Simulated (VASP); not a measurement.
# K2MnS2: how cutoff and mesh change the moments

How far do the magnetic moments of K2MnS2 depend on cutoff and mesh? The starting structure is a measured crystal structure from the Crystallography Open Database. The reference starts from antiferromagnetic moments, in one pattern that fits into this cell.

Method: Kohn-Sham DFT with plane waves and PAW; PBEsol, in VASP 6.6.1.

### 1. The structure

It takes space group Ibam (No. 72, orthorhombic). The conventional cell has a = 6.932 Å, b = 12.636 Å, c = 6.179 Å, α = 90.00°, β = 90.00°, γ = 90.00°. Nearest to Mn lie 4 S at 2.44 Å. K has 6 S at 3.15 to 3.79 Å and 2 Mn at 3.40 Å and 2 K at 3.76 Å nearest. Nearest to S lie 2 Mn at 2.44 Å and 6 K at 3.15 to 3.79 Å. Farther neighbours and most contacts between anions are not listed.

Structure file:

```
Mn K S
1.0
    -3.46600    6.31800    3.08950
     3.46600   -6.31800    3.08950
     3.46600    6.31800   -3.08950
Mn K S
2 4 4
Cartesian
  0.0000 0.0000 4.6342
  0.0000 0.0000 1.5448
  1.0745 8.1856 0.0000
  2.3915 -1.8676 3.0895
  1.0745 4.4504 3.0895
  2.3915 1.8676 0.0000
  2.1122 5.0102 0.0000
  1.3538 1.3078 3.0895
  5.5782 1.3078 0.0000
  -2.1122 5.0102 3.0895
```

### 2. Reference run

File INCAR:

```
SYSTEM = K2MnS2
PREC = Accurate
ENCUT = 400
EDIFF = 1E-06
NELM = 150
ISMEAR = 1
SIGMA = 0.15
LREAL = .FALSE.
ALGO = Normal
GGA = PS
NBANDS = 58
ISPIN = 2
MAGMOM = 4 -4 0 0 0 0 0 0 0 0
LMAXMIX = 4
LORBIT = 11
LWAVE = .FALSE.
LCHARG = .FALSE.
KPAR = 8
```

File POSCAR:

```
K2MnS2
1.0
   -3.4660000000      6.3180000000      3.0895000000
    3.4660000000     -6.3180000000      3.0895000000
    3.4660000000      6.3180000000     -3.0895000000
Mn K S
2 4 4
Direct
    0.7500000000      0.7500000000      0.0000000000
    0.2500000000      0.2500000000      0.0000000000
    0.6478000000      0.1550000000      0.8028000000
    0.3522000000      0.8450000000      0.1972000000
    0.8522000000      0.6550000000      0.5072000000
    0.1478000000      0.3450000000      0.4928000000
    0.3965000000      0.3047000000      0.7012000000
    0.6035000000      0.6953000000      0.2988000000
    0.1035000000      0.8047000000      0.9082000000
    0.8965000000      0.1953000000      0.0918000000
```

File KPOINTS:

```
Automatic mesh
0
Gamma
6 6 6
0 0 0
```

PAW data sets: Mn_pv, K_sv and S (PBE family, release 64).

The run is started by

```
> mpirun -np 8 vasp_std
```

The log of the run:

```text
[banner, memory and clock lines left out]
running    8 mpi-ranks, on    1 nodes
 distrk:  each k-point on    1 cores,    8 groups
 distr:  one band on    1 cores,    1 groups

 POSCAR found type information on POSCAR MnK S
 POSCAR found :  3 types and      10 ions
|                                                                             |
|           W    W    AA    RRRRR   N    N  II  N    N   GGGG   !!!           |
|           W    W   A  A   R    R  NN   N  II  NN   N  G    G  !!!           |
|           W    W  A    A  R    R  N N  N  II  N N  N  G       !!!           |
|           W WW W  AAAAAA  RRRRR   N  N N  II  N  N N  G  GGG   !            |
|           WW  WW  A    A  R   R   N   NN  II  N   NN  G    G                |
|           W    W  A    A  R    R  N    N  II  N    N   GGGG   !!!           |
|                                                                             |
|     For optimal performance we recommend to set                             |
|       NCORE = 2 up to number-of-cores-per-socket                            |
|     NCORE specifies how many cores store one orbital (NPAR=cpu/NCORE).      |
|     This setting can greatly improve the performance of VASP for DFT.       |
|     The default, NCORE=1 might be grossly inefficient on modern             |
|     multi-core architectures or massively parallel machines. Do your        |
|     Unfortunately you need to use the default for GW and RPA                |
|     calculations (for HF NCORE is supported but not extensively tested      |
|     yet).                                                                   |
|                                                                             |

|                                                                             |
|               ----> ADVICE to this user running VASP <----                  |
|                                                                             |
|     You enforced a specific xc type in the INCAR file but a different       |
|     [... a line on the potential file left out ...]
|     I HOPE YOU KNOW WHAT YOU ARE DOING!                                     |
|                                                                             |

 LDA part: xc-table for (Slater+PW92), standard interpolation
 POSCAR, INCAR and KPOINTS ok, starting setup
 FFT: planning ... GRIDC
 FFT: planning ... GRID_SOFT
 FFT: planning ... GRID
 WAVECAR not read
 entering main loop
       N       E                     dE             d eps       ncg     rms          rms(c)
DAV:   1     0.662230665687E+03    0.66223E+03   -0.37216E+04 11920   0.115E+03
DAV:   2     0.653020569321E+01   -0.65570E+03   -0.62960E+03 11880   0.349E+02
DAV:   3    -0.536564851466E+02   -0.60187E+02   -0.59729E+02 15880   0.995E+01
DAV:   4    -0.556288402537E+02   -0.19724E+01   -0.19627E+01 14000   0.169E+01
DAV:   5    -0.557694115363E+02   -0.14057E+00   -0.14052E+00 18632   0.361E+00    0.173E+01
DAV:   6    -0.527494887506E+02    0.30199E+01   -0.38733E+01 13342   0.346E+01    0.205E+01
DAV:   7    -0.512830865269E+02    0.14664E+01   -0.10688E+01 13302   0.240E+01    0.105E+01
DAV:   8    -0.514091771309E+02   -0.12609E+00   -0.15480E+00 13152   0.393E+00    0.583E+00
DAV:   9    -0.513402957297E+02    0.68881E-01   -0.58833E-01 14338   0.459E+00    0.202E+00
DAV:  10    -0.513612718199E+02   -0.20976E-01   -0.14461E-01 12776   0.229E+00    0.721E-01
DAV:  11    -0.513631684495E+02   -0.18966E-02   -0.24588E-02 13062   0.517E-01    0.406E-01
DAV:  12    -0.513648034365E+02   -0.16350E-02   -0.41935E-03 12504   0.393E-01    0.204E-01
DAV:  13    -0.513656185665E+02   -0.81513E-03   -0.80521E-04 13928   0.102E-01    0.101E-01
DAV:  14    -0.513659986117E+02   -0.38005E-03   -0.36166E-04 12696   0.789E-02    0.484E-02
DAV:  15    -0.513660518603E+02   -0.53249E-04   -0.65834E-05 13760   0.274E-02    0.255E-02
DAV:  16    -0.513660622221E+02   -0.10362E-04   -0.89421E-06 11552   0.151E-02    0.846E-03
DAV:  17    -0.513660647235E+02   -0.25015E-05   -0.42958E-06 10032   0.988E-03    0.368E-03
DAV:  18    -0.513660647212E+02    0.23083E-08   -0.71040E-07  8016   0.392E-03
   1 F= -.51366065E+02 E0= -.51372055E+02  d E =0.179697E-01  mag=     0.0000
```

The job ended after 5.6 min (8 MPI ranks of AMD EPYC 7R43, shared host; peak memory 7.7 GiB).

The logs omit lines about the potential files and the build; timing stands in the text.

From OUTCAR (step 2):

```text
ion  position               nearest neighbor table
   1  0.750  0.750  0.000-   9 2.44   8 2.44   7 2.44  10 2.44   2 3.09   2 3.09   3 3.40   4 3.40
                             6 3.40   5 3.40
   2  0.250  0.250  0.000-  10 2.44   8 2.44   7 2.44   9 2.44   1 3.09   1 3.09   3 3.40   4 3.40
                             5 3.40   6 3.40
   3  0.648  0.155  0.803-  10 3.15   8 3.24   1 3.40   2 3.40   6 3.76   6 3.76
   4  0.352  0.845  0.197-   9 3.15   7 3.24   1 3.40   2 3.40   5 3.76   5 3.76
   5  0.852  0.655  0.507-   8 3.15  10 3.24   2 3.40   1 3.40   4 3.76   4 3.76
   6  0.148  0.345  0.493-   7 3.15   9 3.24   1 3.40   2 3.40   3 3.76   3 3.76
   7  0.397  0.305  0.701-   1 2.44   2 2.44   6 3.15   4 3.24
   8  0.603  0.695  0.299-   1 2.44   2 2.44   5 3.15   3 3.24
   9  0.103  0.805  0.908-   1 2.44   2 2.44   4 3.15   6 3.24
  10  0.897  0.195  0.092-   2 2.44   1 2.44   3 3.15   5 3.24

  LATTYP: Found a body centered orthorhombic cell.
 ALAT       =     6.1790000000
 B/A-ratio  =     1.1218643793
 C/A-ratio  =     2.0449910989

 Subroutine GETGRP returns: Found  8 space group operations
 (whereof  4 operations were pure point group operations)

The static configuration has the point symmetry C_2h.
 The point group associated with its full space group is D_2h.

 Found     46 irreducible k-points:

   k-points           NKPTS =     46   k-points in BZ     NKDIM =     46   number of bands    NBANDS=     58

   dimension x,y,z NGX =    54 NGY =   54 NGZ =   54
   dimension x,y,z NGXF=   108 NGYF=  108 NGZF=  108

   ENCUT  =  400.0 eV  29.40 Ry    5.42 a.u.  12.79 12.79 12.79*2*pi/ulx,y,z

   NELECT =      86.0000    total number of electrons

 k-points in reciprocal lattice and weights: Automatic mesh
   0.00000000  0.00000000  0.00000000       0.005
   0.16666667  0.00000000 -0.00000000       0.019
   0.33333333 -0.00000000  0.00000000       0.019
   0.50000000  0.00000000 -0.00000000       0.009
   0.00000000  0.16666667  0.00000000       0.019
   0.16666667  0.16666667  0.00000000       0.037
   0.33333333  0.16666667  0.00000000       0.037
   0.50000000  0.16666667  0.00000000       0.037
  -0.33333333  0.16666667  0.00000000       0.037
[...]
-0.33333333 -0.33333333  0.33333333       0.009
   0.50000000  0.50000000  0.50000000       0.005

 average (electrostatic) potential at core
       1 -72.0468       2 -72.0468       3 -35.3113       4 -35.3113       5 -35.3113
       6 -35.3113       7 -88.6952       8 -88.6952       9 -88.6952      10 -88.6952

 E-fermi :   1.6772

 spin component 1
 k-point     1 :       0.0000    0.0000    0.0000
  band No.  band energies     occupation
    ...
     39       0.4718      1.00000
     40       0.6366      1.00000
     41       1.1426      1.00000
     42       1.4650      1.03122
     43       1.5477      1.00442
     44       3.6537     -0.00000
     45       3.8181     -0.00000
     46       3.9617     -0.00000
     47       4.0660     -0.00000
     48       4.1055     -0.00000
    ...

 k-point     2 :       0.1667    0.0000   -0.0000
  band No.  band energies     occupation
    ...
     39       0.4728      1.00000
     40       0.7985      1.00000
     41       1.0561      1.00000
     42       1.4709      1.03263
     43       1.5690      0.96712
     44       3.7921     -0.00000
     45       3.8756     -0.00000
     46       3.9316     -0.00000
     47       4.0510     -0.00000
     48       4.1440     -0.00000
    ...

 k-point     3 :       0.3333   -0.0000    0.0000
  band No.  band energies     occupation
    ...
     39       0.6048      1.00000
     40       0.9012      1.00000
     41       0.9672      1.00000
     42       1.5030      1.03478
     43       1.6080      0.84816
     44       3.8332     -0.00000
     45       3.9119     -0.00000
     46       3.9868     -0.00000
     47       4.0279     -0.00000
     48       4.1370     -0.00000
    ...

 k-point     4 :       0.5000    0.0000   -0.0000
  band No.  band energies     occupation
    ...
     39       0.6655      1.00000
     40       0.8811      1.00000
     41       0.9923      1.00000
     42       1.5311      1.02215
     43       1.6188      0.80312
     44       3.8205     -0.00000
     45       3.9521     -0.00000
     46       3.9971     -0.00000
     47       3.9999     -0.00000
     48       4.1313     -0.00000
    ...

 k-point     5 :       0.0000    0.1667    0.0000
  band No.  band energies     occupation
    ...
     39       0.4706      1.00000
     40       0.8273      1.00000
     41       1.0537      1.00000
     42       1.4374      1.02314
     43       1.5647      0.97603
     44       3.8329     -0.00000
     45       3.8783     -0.00000
     46       3.9383     -0.00000
     47       4.0762     -0.00000
     48       4.1113     -0.00000
    ...

 k-point     6 :       0.1667    0.1667    0.0000
  band No.  band energies     occupation
    ...
     39       0.6137      1.00000
     40       0.9216      1.00000
     41       0.9760      1.00000
     42       1.4902      1.03539
     43       1.6085      0.84620
     44       3.8721     -0.00000
     45       3.9244     -0.00000
     46       3.9692     -0.00000
     47       4.0695     -0.00000
     48       4.0900     -0.00000
    ...

  Total       -3.5263601     -3.5607654     -6.0482985     -0.0000000      0.0000000      0.0000000
  in kB      -20.8776141    -21.0813090    -35.8086070     -0.0000000      0.0000000      0.0000000
  external PRESSURE =     -25.9225100 kB  Pullay stress =       0.0000000 kB

  energy-cutoff  :      400.00
  volume of cell :      270.62
      direct lattice vectors                 reciprocal lattice vectors
    -3.466000000  6.318000000  3.089500000     0.000000000  0.079138968  0.161838485
     3.466000000 -6.318000000  3.089500000     0.144258511  0.000000000  0.161838485
     3.466000000  6.318000000 -3.089500000     0.144258511  0.079138968  0.000000000

 POSITION                                       TOTAL-FORCE (eV/Angst)
 -----------------------------------------------------------------------------------
      0.00000      0.00000      4.63425        -0.000000      0.000000      0.000000
      0.00000      0.00000      1.54475         0.000000      0.000000      0.000000
      1.07446      8.18560      0.00000         0.063504     -0.059089      0.000000
      2.39154     -1.86760      3.08950        -0.063504      0.059089      0.000000
      1.07446      4.45040      3.08950         0.063504      0.059089      0.000000
      2.39154      1.86760     -0.00000        -0.063504     -0.059089      0.000000
      2.11218      5.01017     -0.00000         0.415064      0.442014      0.000000
      1.35382      1.30783      3.08950        -0.415064     -0.442014     -0.000000
      5.57818      1.30783     -0.00000         0.415064     -0.442014     -0.000000
     -2.11218      5.01017      3.08950        -0.415064      0.442014      0.000000
 -----------------------------------------------------------------------------------
    total drift:                                0.000000     -0.000000      0.000000

  FREE ENERGIE OF THE ION-ELECTRON SYSTEM (eV)
  ---------------------------------------------------
  free  energy   TOTEN  =       -51.3660647212 eV

  energy  without entropy=      -51.3840344697  energy(sigma->0) =      -51.37205464

 total charge
# of ion       s       p       d       tot
------------------------------------------
    1        0.264   6.221   4.967  11.452
    2        0.264   6.221   4.967  11.452
    3        1.960   5.563   0.032   7.556
    4        1.960   5.563   0.032   7.556
    5        1.960   5.563   0.032   7.556
    6        1.960   5.563   0.032   7.556
    7        1.313   2.383   0.000   3.696
    8        1.313   2.383   0.000   3.696
    9        1.313   2.383   0.000   3.696
   10        1.313   2.383   0.000   3.696
--------------------------------------------------
tot         13.619  44.227  10.064  67.910

 magnetization (x)
# of ion       s       p       d       tot
------------------------------------------
    1        0.029   0.050   3.918   3.997
    2       -0.029  -0.050  -3.918  -3.997
    3        0.000   0.000   0.000   0.000
    4        0.000   0.000   0.000   0.000
    5        0.000   0.000   0.000   0.000
    6        0.000   0.000   0.000   0.000
    7        0.000   0.000   0.000   0.000
    8        0.000   0.000   0.000   0.000
    9        0.000   0.000   0.000   0.000
   10        0.000   0.000   0.000   0.000
--------------------------------------------------
tot          0.000   0.000   0.000   0.000

[... 1 further part left out ...]
```

The PAW data sets were made with PBE, which is usual practice but a small mismatch for other functionals. At this level the cell is under a tension of 2.6 GPa, so at these settings it is away from equilibrium. Methfessel-Paxton smearing is not meant for a cell with a gap.

Reference: the moments inside the Mn spheres have a mean size of 4.00 μB, and the cell carries 0.00 μB, with a gap of 2.02 eV on the mesh.

### 3. Run with a 4×4×4 mesh

Against step 2 the input has a 4×4×4 mesh.

INCAR is that of step 2.

POSCAR is that of step 2.

File KPOINTS:

```
Automatic mesh
0
Gamma
4 4 4
0 0 0
```

The run is started by

```
> mpirun -np 8 vasp_std
```

The log of the run:

```text
[banner, memory and clock lines left out]
running    8 mpi-ranks, on    1 nodes
[...]
[... a notice as in an earlier step ...]

 [... a notice as in an earlier step ...]

 LDA part: xc-table for (Slater+PW92), standard interpolation
 POSCAR, INCAR and KPOINTS ok, starting setup
[...]
entering main loop
       N       E                     dE             d eps       ncg     rms          rms(c)
DAV:   1     0.664660022560E+03    0.66466E+03   -0.37243E+04  4656   0.115E+03
DAV:   2     0.718231705611E+01   -0.65748E+03   -0.63128E+03  4646   0.349E+02
DAV:   3    -0.536445068751E+02   -0.60827E+02   -0.60368E+02  6192   0.999E+01
DAV:   4    -0.556286136613E+02   -0.19841E+01   -0.19741E+01  5512   0.170E+01
[...]
DAV:  16    -0.513661678555E+02   -0.10115E-04   -0.86794E-06  4536   0.148E-02    0.822E-03
DAV:  17    -0.513661703396E+02   -0.24841E-05   -0.43742E-06  3896   0.975E-03    0.364E-03
DAV:  18    -0.513661703199E+02    0.19711E-07   -0.66192E-07  3104   0.387E-03
   1 F= -.51366170E+02 E0= -.51372210E+02  d E =0.181189E-01  mag=     0.0000
```

Elapsed: 3.6 min, on 8 MPI ranks; peak memory 5.2 GiB.

From OUTCAR (step 3):

```text
  Total       -3.5307876     -3.5580573     -6.0463356      0.0000000      0.0000000      0.0000000
  in kB      -20.9038268    -21.0652760    -35.7969858      0.0000000      0.0000000      0.0000000
  external PRESSURE =     -25.9220295 kB  Pullay stress =       0.0000000 kB

 POSITION                                       TOTAL-FORCE (eV/Angst)
 -----------------------------------------------------------------------------------
      0.00000      0.00000      4.63425        -0.000000     -0.000000      0.000000
      0.00000      0.00000      1.54475        -0.000000     -0.000000      0.000000
      1.07446      8.18560      0.00000         0.063377     -0.058957      0.000000
      2.39154     -1.86760      3.08950        -0.063377      0.058957      0.000000
      1.07446      4.45040      3.08950         0.063377      0.058957     -0.000000
      2.39154      1.86760     -0.00000        -0.063377     -0.058957      0.000000
      2.11218      5.01017     -0.00000         0.416045      0.441578      0.000000
      1.35382      1.30783      3.08950        -0.416045     -0.441578      0.000000
      5.57818      1.30783     -0.00000         0.416045     -0.441578      0.000000
     -2.11218      5.01017      3.08950        -0.416045      0.441578     -0.000000
 -----------------------------------------------------------------------------------
    total drift:                                0.000000     -0.000000      0.000000

  FREE ENERGIE OF THE ION-ELECTRON SYSTEM (eV)
  ---------------------------------------------------
  free  energy   TOTEN  =       -51.3661703199 eV

  energy  without entropy=      -51.3842891932  energy(sigma->0) =      -51.37220994

 magnetization (x)
# of ion       s       p       d       tot
------------------------------------------
    1        0.029   0.050   3.918   3.997
    2       -0.029  -0.050  -3.918  -3.997
    3        0.000   0.000   0.000   0.000
    4        0.000   0.000   0.000   0.000
    5        0.000   0.000   0.000   0.000
    6        0.000   0.000   0.000   0.000
    7        0.000   0.000   0.000   0.000
    8        0.000   0.000   0.000   0.000
    9        0.000   0.000   0.000   0.000
   10        0.000   0.000   0.000   0.000
--------------------------------------------------
tot         -0.000   0.000   0.000  -0.000

[... 1 part as in an earlier step ...]

[... 2 further parts left out ...]
[key lines of the parts left out:]
E-fermi :   1.6783
```

A 4×4×4 mesh: the moments inside the Mn spheres have a mean size of 4.00 μB, and the cell carries 0.00 μB, with a gap of 2.02 eV on the mesh.

(Continued in part 2 of 2.)

[Lines on the potential files, build, host, timing and source positions are cut from VASP's logs without a mark.]

[Logs are printed without paths, hosts, clocks, repeated set-up lines and the standing remarks that a program may print on its own settings, such as how far it seeks lower states.]

[Hosts, paths, dates, database ids (printed as entryN), source tags and the programs' standing remarks are cut or masked in the printed files.]
